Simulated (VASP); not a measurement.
# Ir3Rh (Pm-3m) in VASP: a series of runs

The runs below take Ir3Rh through single point, with LDA, PBEsol.

Program: VASP 6.6.1. These are calculated values, not measurements. Logs are shortened: lines on timing, memory, paths and dates and some standing lists are left out, and cuts for length are marked.

**1. The crystal as given**

It takes space group Pm-3m (No. 221, cubic). The conventional cell has a = 3.840 Å, b = 3.840 Å, c = 3.840 Å, α = 90.00°, β = 90.00°, γ = 90.00°. Around Ir (site symmetry 4/mmm) lie 8 Ir at 2.72 Å and 4 Rh at 2.72 Å. Around Rh (site symmetry m-3m) lie 12 Ir at 2.72 Å.

The cell comes from a database or a generator and needn't be the stable form of this composition.

**2. Single point, LDA**

The input, INCAR:

```
ALGO     = Normal         # electronic algorithm
EDIFF    = 1E-6           # SCF threshold, eV
ENCUT    = 520            # plane-wave cutoff, eV
ISIF     = 2              # what is computed and relaxed
ISMEAR   = -1             # smearing method
LASPH    = T              # aspherical terms in the spheres
LCHARG   = T              # write CHGCAR
LELF     = T              # ELF
LREAL    = F              # projectors in reciprocal space
LVHAR    = T            
LWAVE    = F              # write WAVECAR
NBANDS   = 29             # bands
NELM     = 80             # most SCF steps
PREC     = Accurate       # precision mode
SIGMA    = 0.05           # smearing width, eV
```

The input, KPOINTS:

```
k-points
0
Gamma
  7 7 7
```

The input, POSCAR:

```
Ir3Rh
1.0
    3.8403358500      0.0000000000      0.0000000000
    0.0000000000      3.8403358500      0.0000000000
    0.0000000000      0.0000000000      3.8403358500
Ir Rh
3 1
Direct
    0.5000000000      0.5000000000      0.0000000000
    0.0000000000      0.5000000000      0.5000000000
    0.5000000000      0.0000000000      0.5000000000
    0.0000000000      0.0000000000      0.0000000000
```

Potentials or basis: VASP PAW LDA potentials, release 64 (Ir, Rh_pv).

The run is started by

```console
cat potpaw_LDA.64/Ir/POTCAR potpaw_LDA.64/Rh_pv/POTCAR > POTCAR
mpirun -np 1 vasp_std > vasp.out
```

OUTCAR:

```text
EDIFF = 1E-6
   ENCUT = 520
   ISIF = 2
   ISMEAR = -1
   LASPH = T
   LREAL = F
   NELM = 80
   PREC = Accurate

 ion  position               nearest neighbor table
   1  0.500  0.500  0.000-   2 2.72   3 2.72   4 2.72   2 2.72   3 2.72   3 2.72   4 2.72   3 2.72
                             2 2.72   4 2.72   2 2.72   4 2.72
   2  0.000  0.500  0.500-   1 2.72   3 2.72   4 2.72   1 2.72   4 2.72   3 2.72   4 2.72   4 2.72
                             1 2.72   3 2.72   1 2.72   3 2.72
   3  0.500  0.000  0.500-   1 2.72   2 2.72   4 2.72   1 2.72   4 2.72   1 2.72   2 2.72   1 2.72
                             2 2.72   4 2.72   4 2.72   2 2.72
   4  0.000  0.000  0.000-   1 2.72   2 2.72   3 2.72   2 2.72   3 2.72   1 2.72   2 2.72   2 2.72
                             1 2.72   3 2.72   3 2.72   1 2.72

  LATTYP: Found a simple cubic cell.
 ALAT       =     3.8403358500

  Lattice vectors:

 A1 = (   3.8403358500,   0.0000000000,   0.0000000000)
 A2 = (   0.0000000000,   3.8403358500,   0.0000000000)
 A3 = (   0.0000000000,   0.0000000000,   3.8403358500)

Analysis of symmetry for initial positions (statically):
=====================================================================
 Subroutine PRICEL returns:
 Original cell was already a primitive cell.

 Routine SETGRP: Setting up the symmetry group for a
 simple cubic supercell.

 Subroutine GETGRP returns: Found 48 space group operations
 (whereof 48 operations were pure point group operations)
 out of a pool of 48 trial point group operations.

The static configuration has the point symmetry O_h .

Analysis of symmetry for dynamics (positions and initial velocities):
=====================================================================
 Subroutine PRICEL returns:
 Original cell was already a primitive cell.

 Routine SETGRP: Setting up the symmetry group for a
 simple cubic supercell.

 Subroutine GETGRP returns: Found 48 space group operations
 (whereof 48 operations were pure point group operations)
 out of a pool of 48 trial point group operations.

The dynamic configuration has the point symmetry O_h .

 Subroutine INISYM returns: Found 48 space group operations
 (whereof 48 operations are pure point group operations),
 and found     1 'primitive' translations

----------------------------------------------------------------------------------------

                                     Primitive cell

  volume of cell :      56.6380

  direct lattice vectors                    reciprocal lattice vectors
     3.840335850  0.000000000  0.000000000     0.260393892  0.000000000  0.000000000
     0.000000000  3.840335850  0.000000000     0.000000000  0.260393892  0.000000000
     0.000000000  0.000000000  3.840335850     0.000000000  0.000000000  0.260393892

  length of vectors
     3.840335850  3.840335850  3.840335850     0.260393892  0.260393892  0.260393892

  position of ions in fractional coordinates (direct lattice)
     0.500000000  0.500000000  0.000000000
     0.000000000  0.500000000  0.500000000
     0.500000000  0.000000000  0.500000000
     0.000000000  0.000000000  0.000000000

  ion indices of the primitive-cell ions
   primitive index   ion index
                 1           1
                 2           2
                 3           3
                 4           4

----------------------------------------------------------------------------------------

 KPOINTS: k-points

Automatic generation of k-mesh.
 Grid dimensions read from file:
 generate k-points for:    7    7    7

 Generating k-lattice:

  Cartesian coordinates                     Fractional coordinates (reciprocal lattice)
     0.037199127  0.000000000  0.000000000     0.142857143  0.000000000  0.000000000
     0.000000000  0.037199127  0.000000000     0.000000000  0.142857143  0.000000000
     0.000000000  0.000000000  0.037199127     0.000000000  0.000000000  0.142857143

  Length of vectors
     0.037199127  0.037199127  0.037199127

  Shift w.r.t. Gamma in fractional coordinates (k-lattice)
     0.000000000  0.000000000  0.000000000

 Subroutine IBZKPT returns following result:
 ===========================================

 Found     20 irreducible k-points:

 Following reciprocal coordinates:
            Coordinates               Weight
  0.000000  0.000000  0.000000      1.000000
  0.142857  0.000000  0.000000      6.000000
  0.285714  0.000000  0.000000      6.000000
  0.428571  0.000000  0.000000      6.000000
  0.142857  0.142857  0.000000     12.000000
  0.285714  0.142857  0.000000     24.000000
[... 12 lines left out ...]
  0.428571  0.428571  0.285714     24.000000
  0.428571  0.428571  0.428571      8.000000
   k-points           NKPTS =     20   k-points in BZ     NKDIM =     20   number of bands    NBANDS=     29
   number of dos      NEDOS =    301   number of ions     NIONS =      4
   total plane-waves  NPLWV =  27000
   dimension x,y,z NGX =    30 NGY =   30 NGZ =   30
   dimension x,y,z NGXF=    60 NGYF=   60 NGZF=   60
   ions per type =               3   1
   NGX,Y,Z   is equivalent  to a cutoff of  12.99, 12.99, 12.99 a.u.
   NGXF,Y,Z  is equivalent  to a cutoff of  25.97, 25.97, 25.97 a.u.
 SYSTEM =  unknown system
   PREC   = accura    normal or accurate (medium, high low for compatibility)
   ISTART =      0    job   : 0-new  1-cont  2-samecut
   ICHARG =      2    charge: 1-file 2-atom 10-const
   ISPIN  =      1    spin polarized calculation?
   LNONCOLLINEAR =      F non collinear calculations
   LSORBIT =      F    spin-orbit coupling
   LASPH  =      T    aspherical Exc in radial PAW
   ENCUT  =  520.0 eV  38.22 Ry    6.18 a.u.   7.14  7.14  7.14*2*pi/ulx,y,z
   NELM   =     80;   NELMIN=  2; NELMDL= -5     # of ELM steps
   EDIFF  = 0.1E-05   stopping-criterion for ELM
   LREAL  =      F    real-space projection
   EDIFFG = 0.1E-04   stopping-criterion for IOM
   NSW    =      0    number of steps for IOM
   IBRION =     -1    ionic relax: 0-MD 1-quasi-New 2-CG
   NFREE  =      0    steps in history (QN), initial steepest desc. (CG)
   ISIF   =      2    stress and relaxation
   ISYM   =      2    0-nonsym 1-usesym 2-fastsym
   POTIM  = 0.5000    time-step for ionic-motion
   TEBEG  =    0.0;   TEEND  =   0.0 temperature during run
   PSTRESS=    0.0 pullay stress
   NELECT =      42.0000    total number of electrons
   NUPDOWN=      -1.0000    fix difference up-down
   EMIN   =  10.00;   EMAX   =-10.00  energy-range for DOS
   EFERMI =   0.00;   METHOD = LEGACY
   ISMEAR =    -1;   SIGMA  =   0.05  broadening in eV -4-tet -1-fermi 0-gaus
   EFERMI_NEDOS =   21; number of points for ismear=-14 and -15
   IALGO  =     38    algorithm
   IMIX   =      4    mixing-type and parameters
     AMIX     =   0.40;   BMIX     =  1.00
     AMIX_MAG =   1.60;   BMIX_MAG =  1.00
  volume/ion in A,a.u.               =      14.16        95.55
  Fermi-wavevector in a.u.,A,eV,Ry     =   1.481797  2.800190 29.874618  2.195722
  Thomas-Fermi vector in A             =   2.595663
   LORBIT       =      0    0 simple, 1 ext, 2 COOP (PROOUT), +10 PAW based schemes
   GGA     = CA    functional components
   LHFCALC =     F    Hartree Fock is set to
   AEXX    =    0.0000 exact exchange contribution
   IVDW    =     0    specifies the selected vdW correction
   LEPSILON=     F    determine dielectric tensor
   LRPA    =     F    only Hartree local field effects (RPA)
 non-spin polarized calculation
  energy-cutoff  :      520.00
  volume of cell :       56.64
 maximum number of plane-waves:      1539
 NGX is ok and might be reduce to    30
   NGX = 15   NGY = 15   NGZ = 15

 number of electron      42.0000011 magnetization

 Free energy of the ion-electron system (eV)
  ---------------------------------------------------
  ext. energy  EPLUGINS =         0.00000000
  ---------------------------------------------------
  free energy    TOTEN  =       -39.65315388 eV

  energy without entropy =      -39.60890459  energy(sigma->0) =      -39.63102924

 E-fermi :  10.4092     XC(G=0): -14.1475

 val. band max:       10.3832950807   @ k =   0.2857   0.0000   0.0000
 cond. band min:      10.4223935000   @ k =   0.2857   0.2857   0.0000
 fundamental gap:      0.0390984193
 Fermi energy:        10.4091659987

 k-point     1 :       0.0000    0.0000    0.0000
  band No.  band energies     occupation
      1     -36.3261      2.00000
      2     -36.3261      2.00000
      3     -36.3261      2.00000
      4       0.1401      2.00000
      5       2.9736      2.00000
      6       3.1399      2.00000
[... 21 lines left out ...]
     28      20.8125      0.00000
     29      20.8125      0.00000

 k-point     2 :       0.1429    0.0000    0.0000
  band No.  band energies     occupation
      1     -36.3283      2.00000
      2     -36.3266      2.00000
      3     -36.3266      2.00000
      4       0.4323      2.00000
      5       3.1633      2.00000
      6       3.2939      2.00000
[... 21 lines left out ...]
     28      20.1895      0.00000
     29      20.8190      0.00000

 k-point     3 :       0.2857    0.0000    0.0000
  band No.  band energies     occupation
      1     -36.3331      2.00000
      2     -36.3276      2.00000
      3     -36.3276      2.00000
      4       1.2541      2.00000
      5       3.5098      2.00000
      6       3.7904      2.00000
[... 21 lines left out ...]
     28      19.3939      0.00000
     29      20.1547      0.00000

 k-point     4 :       0.4286    0.0000    0.0000
  band No.  band energies     occupation
      1     -36.3369      2.00000
      2     -36.3285      2.00000
      3     -36.3285      2.00000
      4       2.3411      2.00000
      5       3.5369      2.00000
      6       4.3679      2.00000
[... 21 lines left out ...]
     28      19.0010      0.00000
     29      19.7947      0.00000

 k-point     5 :       0.1429    0.1429    0.0000
  band No.  band energies     occupation
      1     -36.3294      2.00000
      2     -36.3276      2.00000
      3     -36.3270      2.00000
      4       0.7123      2.00000
      5       3.3561      2.00000
      6       3.4795      2.00000
[... 21 lines left out ...]
     28      19.4838      0.00000
     29      21.3948      0.00000
[... 382 lines left out ...]
     28      18.3870      0.00000
     29      18.3870      0.00000

 k-point    18 :       0.4286    0.2857    0.2857
  band No.  band energies     occupation
      1     -36.3336      2.00000
      2     -36.3318      2.00000
      3     -36.3297      2.00000
      4       2.9589      2.00000
      5       3.5841      2.00000
      6       3.9660      2.00000
[... 21 lines left out ...]
     28      17.2944      0.00000
     29      18.0885      0.00000

 k-point    19 :       0.4286    0.4286    0.2857
  band No.  band energies     occupation
      1     -36.3325      2.00000
      2     -36.3315      2.00000
      3     -36.3303      2.00000
      4       3.0465      2.00000
      5       3.3546      2.00000
      6       3.4816      2.00000
[... 21 lines left out ...]
     28      17.7604      0.00000
     29      18.5975      0.00000

 k-point    20 :       0.4286    0.4286    0.4286
  band No.  band energies     occupation
      1     -36.3312      2.00000
      2     -36.3304      2.00000
      3     -36.3304      2.00000
      4       2.8490      2.00000
      5       3.0062      2.00000
      6       3.0062      2.00000
[... 21 lines left out ...]
     28      17.5844      0.00000
     29      17.5844      0.00000

------------------------ aborting loop because EDIFF is reached ----------------------------------------

  FORCE on cell =-STRESS in cart. coord.  units (eV):
  Direction    XX          YY          ZZ          XY          YZ          ZX
  --------------------------------------------------------------------------------------
  -------------------------------------------------------------------------------------
  Total       -3.5894704     -3.5894704     -3.5894704      0.0000000      0.0000000     -0.0000000
  in kB     -101.5391071   -101.5391071   -101.5391071      0.0000000      0.0000000     -0.0000000
  external PRESSURE =    -101.5391071 kB  Pullay stress =       0.0000000 kB

 VOLUME and BASIS-vectors are now :
 -----------------------------------------------------------------------------
  energy-cutoff  :      520.00
  volume of cell :       56.64
      direct lattice vectors                 reciprocal lattice vectors
     3.840335850  0.000000000  0.000000000     0.260393892  0.000000000  0.000000000
     0.000000000  3.840335850  0.000000000     0.000000000  0.260393892  0.000000000
     0.000000000  0.000000000  3.840335850     0.000000000  0.000000000  0.260393892

 POSITION                                       TOTAL-FORCE (eV/Angst)
 -----------------------------------------------------------------------------------
      1.92017      1.92017      0.00000         0.000000      0.000000      0.000000
      0.00000      1.92017      1.92017         0.000000      0.000000      0.000000
      1.92017      0.00000      1.92017         0.000000      0.000000      0.000000
      0.00000      0.00000      0.00000         0.000000      0.000000      0.000000
 -----------------------------------------------------------------------------------
    total drift:                               -0.000000      0.000000     -0.000000

  FREE ENERGIE OF THE ION-ELECTRON SYSTEM (eV)
  ---------------------------------------------------
  free  energy   TOTEN  =       -39.6531538809 eV

  energy  without entropy=      -39.6089045942  energy(sigma->0) =      -39.63102924
```

Run time: 58 s. Hardware: 1 thread of AMD EPYC 7R13, shared host; peak memory 0.14 GiB.

What came out:

```yaml
Free_energy: -39.6532 eV
Pressure: -10.2 GPa
Band_gap_on_the_k_mesh: none (metal or under the smearing width)
```

Levels at points of the mesh, in eV from the Fermi level:
| k point | band 17 | band 18 | band 19 | band 20 | band 21 | band 22 | band 23 | band 24 | band 25 | band 26 |
| --- | --- | --- | --- | --- | --- | --- | --- | --- | --- | --- |
| (0.00, 0.00, 0.00) | 0.74 | 1.11 | 1.11 | 1.11 | 1.15 | 1.70 | 1.70 | 1.70 | 2.19 | 2.19 |

Spin-orbit coupling is left out, which matters for the levels of Ir.

**3. Single point, PBEsol (volume scaled by 0.94)**

The input, INCAR:

```
SYSTEM = Ir3Rh
ALGO = Fast ; EDIFF = 1E-6
ENCUT = 520 ; GGA = PS
ISIF = 2 ; ISMEAR = -1
LASPH = .TRUE. ; LCHARG = .FALSE.
LREAL = .FALSE. ; LWAVE = .FALSE.
NBANDS = 29 ; NELM = 60
PREC = Accurate ; SIGMA = 0.05
```

The input, KPOINTS:

```
k-points
0
G
  7 7 7
  0 0 0
```

The input, POSCAR:

```
Ir3Rh
1.0
    3.7619396515      0.0000000000      0.0000000000
    0.0000000000      3.7619396515      0.0000000000
    0.0000000000      0.0000000000      3.7619396515
Ir Rh
3 1
Direct
    0.5000000000      0.5000000000      0.0000000000
    0.0000000000      0.5000000000      0.5000000000
    0.5000000000      0.0000000000      0.5000000000
    0.0000000000      0.0000000000      0.0000000000
```

Potentials or basis: VASP PAW PBE potentials, release 64 (Ir, Rh_pv).

The run is started by

```console
cat potpaw_PBE.64/Ir/POTCAR potpaw_PBE.64/Rh_pv/POTCAR > POTCAR
mpirun -np 1 vasp_std > vasp.out
```

Wall time 15 s (1 thread of Intel Xeon 6975P-C (Granite Rapids), shared host); peak memory 0.16 GiB.

It converged, with:

```yaml
Free_energy: -37.4983 eV
Pressure: 19.0 GPa
Band_gap_on_the_k_mesh: none (metal or under the smearing width)
```

Levels at points of the mesh, in eV from the Fermi level:
```
           k point  band 19  band 20  band 21  band 22  band 23  band 24
(0.00, 0.00, 0.00)     1.26     1.26     1.30     1.92     1.92     1.92
```

Caveat: so large a pressure means that the cell lies far from this level's equilibrium, or that cutoff or potentials fall short; the potentials were made for another functional, which shifts forces and pressure.

**4. Single point, PBEsol (volume scaled by 0.96)**

The input, INCAR:

```
  ALGO = Normal
  EDIFF = 1E-6
  ENCUT = 520
  GGA = PS
  ISIF = 2
  ISMEAR = -1
  LASPH = T
  LCHARG = F
  LREAL = F
  LWAVE = F
  NBANDS = 29
  NELM = 60
  PREC = Accurate
  SIGMA = 0.05
```

The input, KPOINTS:

```
k-points
0
Gamma
  7 7 7
```

The input, POSCAR:

```
Ir3Rh
1.0
    3.7884330571      0.0000000000      0.0000000000
    0.0000000000      3.7884330571      0.0000000000
    0.0000000000      0.0000000000      3.7884330571
Ir Rh
3 1
Direct
    0.5000000000      0.5000000000      0.0000000000
    0.0000000000      0.5000000000      0.5000000000
    0.5000000000      0.0000000000      0.5000000000
    0.0000000000      0.0000000000      0.0000000000
```

The run is started by

```console
cat potpaw_PBE.64/Ir/POTCAR potpaw_PBE.64/Rh_pv/POTCAR > POTCAR
mpirun -np 1 vasp_std > vasp.out
```

It took 12 s on 1 thread of Intel Xeon 6975P-C (Granite Rapids), shared host; peak memory 0.17 GiB.

It converged, with:

```
Free energy            : -37.5995 eV
Pressure               : 9.7 GPa
Band gap on the k mesh : none (metal or under the smearing width)
```

Levels at points of the mesh, in eV from the Fermi level:
| k point | band 17 | band 18 | band 19 | band 20 | band 21 | band 22 | band 23 | band 24 | band 25 | band 26 |
| --- | --- | --- | --- | --- | --- | --- | --- | --- | --- | --- |
| (0.00, 0.00, 0.00) | 0.80 | 1.21 | 1.21 | 1.21 | 1.25 | 1.84 | 1.84 | 1.84 | 2.13 | 2.13 |

Caveat: the PAW data sets were made with another functional, which shifts forces and pressure a little. The run has no spin-orbit coupling, so splittings on Ir are missing.

[end of part 1 of 2]
